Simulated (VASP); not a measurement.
# Y2C in VASP: a series of runs, part 2 of 2

VASP 6.6.1.

### 4 Single point, PBEsol (22.26 Å³/atom)

This run uses another cell than the first one, of 22.26 Å³/atom.

Input file INCAR:

```
PREC     = Accurate       # precision mode
ENCUT    = 520            # plane-wave cutoff, eV
EDIFF    = 1E-6           # SCF threshold, eV
ISMEAR   = -1             # smearing method
SIGMA    = 0.05           # smearing width, eV
LREAL    = False          # projectors in reciprocal space
LASPH    = True           # aspherical terms in the spheres
NELM     = 60             # most SCF steps
ALGO     = Normal         # electronic algorithm
ISIF     = 2              # what is computed and relaxed
LWAVE    = False          # write WAVECAR
LCHARG   = False          # write CHGCAR
GGA      = PS             # functional
NBANDS   = 20             # bands
```

Input file KPOINTS:

```
Automatic mesh
0
Gamma
  11 11 11
```

Input file POSCAR:

```
Y2C
1.0
    1.8002549829      1.0393776990      5.9478108696
   -1.8002549829      1.0393776990      5.9478108696
    0.0000000000     -2.0787553979      5.9478108696
Y C
2 1
Direct
    0.2579300000      0.2579300000      0.2579300000
    0.7420700000      0.7420700000      0.7420700000
    0.0000000000      0.0000000000      0.0000000000
```

Potentials or basis: VASP PAW PBE potentials, release 64 (Y_sv, C).

The run is started by

```sh
$ cat potpaw_PBE.64/Y_sv/POTCAR potpaw_PBE.64/C/POTCAR > POTCAR
$ mpirun -np 1 vasp_std > vasp.out
```

OUTCAR:

```text
PREC = Accurate
   ENCUT = 520
   EDIFF = 1E-6
   ISMEAR = -1
   LREAL = False
   LASPH = True
   NELM = 60
   ISIF = 2
   GGA = PS

 ion  position               nearest neighbor table
   1  0.258  0.258  0.258-   3 2.48   3 2.48   3 2.48   2 3.40   2 3.40   2 3.40   2 3.86   2 3.86
                             2 3.86
   2  0.742  0.742  0.742-   3 2.48   3 2.48   3 2.48   1 3.40   1 3.40   1 3.40   1 3.86   1 3.86
                             1 3.86
   3  0.000  0.000  0.000-   2 2.48   1 2.48   2 2.48   2 2.48   1 2.48   1 2.48

  LATTYP: Found a trigonal (rhomboedric) cell.
 ALAT       =     6.3006093471
 COS(alpha) =     0.8367200222

  Lattice vectors:

 A1 = (   1.8002549829,   1.0393776990,   5.9478108696)
 A2 = (  -1.8002549829,   1.0393776990,   5.9478108696)
 A3 = (   0.0000000000,  -2.0787553979,   5.9478108696)

Analysis of symmetry for initial positions (statically):
=====================================================================
 Subroutine PRICEL returns:
 Original cell was already a primitive cell.

 Routine SETGRP: Setting up the symmetry group for a
 trigonal (rhombohedral) supercell.

 Subroutine GETGRP returns: Found 12 space group operations
 (whereof 12 operations were pure point group operations)
 out of a pool of 12 trial point group operations.

The static configuration has the point symmetry D_3d.

Analysis of symmetry for dynamics (positions and initial velocities):
=====================================================================
 Subroutine PRICEL returns:
 Original cell was already a primitive cell.

 Routine SETGRP: Setting up the symmetry group for a
 trigonal (rhombohedral) supercell.

 Subroutine GETGRP returns: Found 12 space group operations
 (whereof 12 operations were pure point group operations)
 out of a pool of 12 trial point group operations.

The dynamic configuration has the point symmetry D_3d.

 Subroutine INISYM returns: Found 12 space group operations
 (whereof 12 operations are pure point group operations),
[... 110 lines left out ...]
   NUPDOWN=      -1.0000    fix difference up-down
   EMIN   =  10.00;   EMAX   =-10.00  energy-range for DOS
   EFERMI =   0.00;   METHOD = LEGACY
   ISMEAR =    -1;   SIGMA  =   0.05  broadening in eV -4-tet -1-fermi 0-gaus
   EFERMI_NEDOS =   21; number of points for ismear=-14 and -15
   IALGO  =     38    algorithm
   IMIX   =      4    mixing-type and parameters
     AMIX     =   0.40;   BMIX     =  1.00
     AMIX_MAG =   1.60;   BMIX_MAG =  1.00
  volume/ion in A,a.u.               =      22.26       150.21
  Fermi-wavevector in a.u.,A,eV,Ry     =   1.195439  2.259052 19.443731  1.429074
  Thomas-Fermi vector in A             =   2.331404
   LORBIT       =      0    0 simple, 1 ext, 2 COOP (PROOUT), +10 PAW based schemes
   GGA     = PS    functional components
   LHFCALC =     F    Hartree Fock is set to
   AEXX    =    0.0000 exact exchange contribution
   IVDW    =     0    specifies the selected vdW correction
   LEPSILON=     F    determine dielectric tensor
   LRPA    =     F    only Hartree local field effects (RPA)
 non-spin polarized calculation
  energy-cutoff  :      520.00
  volume of cell :       66.78
 maximum number of plane-waves:      1822
   NGX = 23   NGY = 23   NGZ = 23

 number of electron      26.0000001 magnetization

 Free energy of the ion-electron system (eV)
  ---------------------------------------------------
  ext. energy  EPLUGINS =         0.00000000
  ---------------------------------------------------
  free energy    TOTEN  =       -24.26053904 eV

  energy without entropy =      -24.23508266  energy(sigma->0) =      -24.24781085

 E-fermi :   3.2825     XC(G=0): -10.0713

 val. band max:        3.2822863626   @ k =   0.4545   0.4545   0.0909
 cond. band min:       3.2832723341   @ k =  -0.4545   0.2727   0.0000
 fundamental gap:      0.0009859714
 Fermi energy:         3.2824714406

 k-point     1 :       0.0000    0.0000    0.0000
  band No.  band energies     occupation
      1     -38.5487      2.00000
      2     -38.4682      2.00000
      3     -18.9630      2.00000
      4     -18.3943      2.00000
      5     -18.3943      2.00000
      6     -18.3157      2.00000
[... 541 lines left out ...]
     19       8.1760      0.00000
     20       9.1039      0.00000

 [... further k-points ...]
[... 5 lines left out ...]
  --------------------------------------------------------------------------------------
  -------------------------------------------------------------------------------------
  Total       -0.8708048     -0.8708048      0.0741664      0.0000000      0.0000000     -0.0000000
  in kB      -20.8937104    -20.8937104      1.7795162      0.0000000      0.0000000     -0.0000000
  external PRESSURE =     -13.3359682 kB  Pullay stress =       0.0000000 kB

 VOLUME and BASIS-vectors are now :
 -----------------------------------------------------------------------------
  energy-cutoff  :      520.00
  volume of cell :       66.78
      direct lattice vectors                 reciprocal lattice vectors
     1.800254983  1.039377699  5.947810870     0.277738434  0.160352360  0.056043028
    -1.800254983  1.039377699  5.947810870    -0.277738434  0.160352360  0.056043028
     0.000000000 -2.078755398  5.947810870     0.000000000 -0.320704719  0.056043028

 POSITION                                       TOTAL-FORCE (eV/Angst)
 -----------------------------------------------------------------------------------
      0.00000      0.00000      4.60236         0.000000      0.000000      0.397422
      0.00000      0.00000     13.24108         0.000000     -0.000000     -0.397422
      0.00000      0.00000      0.00000         0.000000      0.000000      0.000000
 -----------------------------------------------------------------------------------
    total drift:                                0.000000      0.000000     -0.000000

  FREE ENERGIE OF THE ION-ELECTRON SYSTEM (eV)
  ---------------------------------------------------
  free  energy   TOTEN  =       -24.2605390432 eV

  energy  without entropy=      -24.2350826567  energy(sigma->0) =      -24.24781085
```

Run time: 8.1 min. Hardware: 1 thread of Intel Xeon 6975P-C (Granite Rapids), shared host; peak memory 0.47 GiB.

What came out:

| Quantity | Value |
| --- | --- |
| Free energy | -24.2605 eV |
| Pressure | -1.3 GPa |
| Largest force | 0.397 eV/Å |
| Band gap on the k mesh | zero (bands 13 and 14 overlap by 0.32 eV) |

Forces in eV/Å, atoms in the order of the input:
```
Y    0.000  0.000  0.397
Y    0.000  0.000 -0.397
C    0.000  0.000  0.000
```

Caveat: the PAW data sets were made with another functional, which shifts forces and pressure a little.

### 5 Overview

```tsv
cell	cutoff (eV)	gap on the mesh (eV)	pressure (GPa)	largest force (eV/Å)
a = 6.313, b = 6.354, c = 6.363 Å, angles 33.3, 33.1, 33.3°, 3 atoms	600	none	-2.9	0.55
a = 6.214 Å, angles 33.2°, 3 atoms	520	none	2.3	0.06
a = 6.301 Å, angles 33.2°, 3 atoms	520	none	-1.3	0.40
```

Alike in all rows: task single point; level PBEsol; potentials or basis VASP PAW PBE potentials, release 64 (Y_sv, C); no spin polarisation; k mesh 11 × 11 × 11; smearing fermi-dirac 0.05 eV.

Caveats: the PAW data sets were made with another functional, which shifts forces and pressure a little.

Total energies depend on the potentials used, so only differences within one code and one set of settings carry meaning.
